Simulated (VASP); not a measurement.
## LuNi2B2C: energy above the fitted minimum against volume, fitted and tested on a withheld row

System: LuNi2B2C, 1 Lu, 2 Ni, 2 B and 1 C in the cell, space group I4/mmm. From the study “A VASP study of LuNi2B2C (optB86b-vdW + U): structure first, properties next”.

Method: Birch-Murnaghan fit, optB86b-vdW, DFT+U (Ni d 5 eV); plane waves and PAW (VASP 6.6.1). At optB86b-vdW + U the magnetic starts gave no state below the non-magnetic one; other levels were not tested for magnetism. Spin-orbit coupling is left out, and with elements this heavy it would split and shift bands near the Fermi level. With an odd electron count and no spin the cell is a metal by construction. No search among competing phases was made, and a listed structure need not be the one stable at ambient conditions. All values are for a static lattice at zero temperature.

Results; the value marked ? is withheld:

| volume (Å³/atom) | energy above the fitted minimum (eV/atom) |
| --- | --- |
| 9.4604 | 0.02643 |
| 9.6617 | 0.01141 |
| 9.863 | 0.00281 |
| 10.064 | 0.00000 |
| 10.266 | ? |
| 10.467 | 0.00955 |
| 10.668 | 0.02093 |

Fit the rows given and predict the energy above the fitted minimum at volume = 10.266 Å³/atom.

**Law.** Energy against volume follows the Birch–Murnaghan form, which is a polynomial in the Eulerian strain: third order, a cubic in t = (V/10.064)^(−2/3) − 1. In symbols, E = c0 + c1 t + c2 t² + c3 t³, with energy above the fitted minimum in eV/atom.

**Fit.** Least squares on 6 rows gives c0 = -1.1823e-6, c1 = 0.0087945, c2 = 14.6726 and c3 = 0.813252.

| volume (Å³/atom) | t | computed | fit | computed − fit |
| --- | --- | --- | --- | --- |
| 9.4604 | 0.042095 | 0.02643 | 0.026430 | 0.000000 |
| 9.6617 | 0.02757 | 0.01141 | 0.011411 | -0.000001 |
| 9.863 | 0.01354 | 0.00281 | 0.002810 | 0.000000 |
| 10.064 | 0 | 0.00000 | -0.000001 | 0.000001 |
| 10.467 | -0.025836 | 0.00955 | 0.009551 | -0.000001 |
| 10.668 | -0.038111 | 0.02093 | 0.020930 | 0.000000 |

The slope vanishes at t = -3.00e-4, so the minimum lies at V = 10.064 × (1 + t)^(−3/2) = 10.07 Å³/atom. There B = V d²E/dV² = (4/9)(1 + t)² (d²E/dt²) / V = 207 GPa.

**Prediction.** At volume = 10.266 Å³/atom, t = -0.013161, so the law predicts 0.002423 eV/atom. The computed value is 0.00242 eV/atom, within one unit of its last digit of the prediction. The row lies between fitted rows, so this is an interpolation. The miss is of the size of the rounding of the printed values.

Wall times in the study that this comes from, which may hold more runs than are used here (VASP, optB86b-vdW+U, spin-polarised, LuNi2B2C, cutoff 520 eV), all on 8 MPI ranks of Intel Xeon 6975P-C (Granite Rapids), shared host:

| run | atoms | k-mesh | runs | wall time |
| --- | --- | --- | --- | --- |
| SCF | 6 | 7×7×7 | 10 | 33 to 77 s each |
| SCF | 12 | 7×7×7 | 1 | 4.2 min |
| SCF | 12 | 5×5×5 | 1 | 3 min |
| SCF | 12 | 4×7×7 | 1 | 5 min |
| cell relaxation | 6 | 7×7×7 | 2 | 59 s to 7.1 min each |
| SCF and bands | 6 | 7×7×7 | 1 | 90 s |
| SCF and DOS | 6 | 10×10×10 | 1 | 84 s |
| SCF and field gradients | 6 | 7×7×7 | 1 | 53 s |

[Hosts, paths, dates, database ids (printed as entryN), source tags and the programs' standing remarks are cut or masked in the printed files.]

[A measured line is paired with the nearest computed mode of its activity, which favours agreement.]

[In band tables of VASP the shares of atoms and orbitals are scaled to a sum of 1 inside the atoms' spheres.]
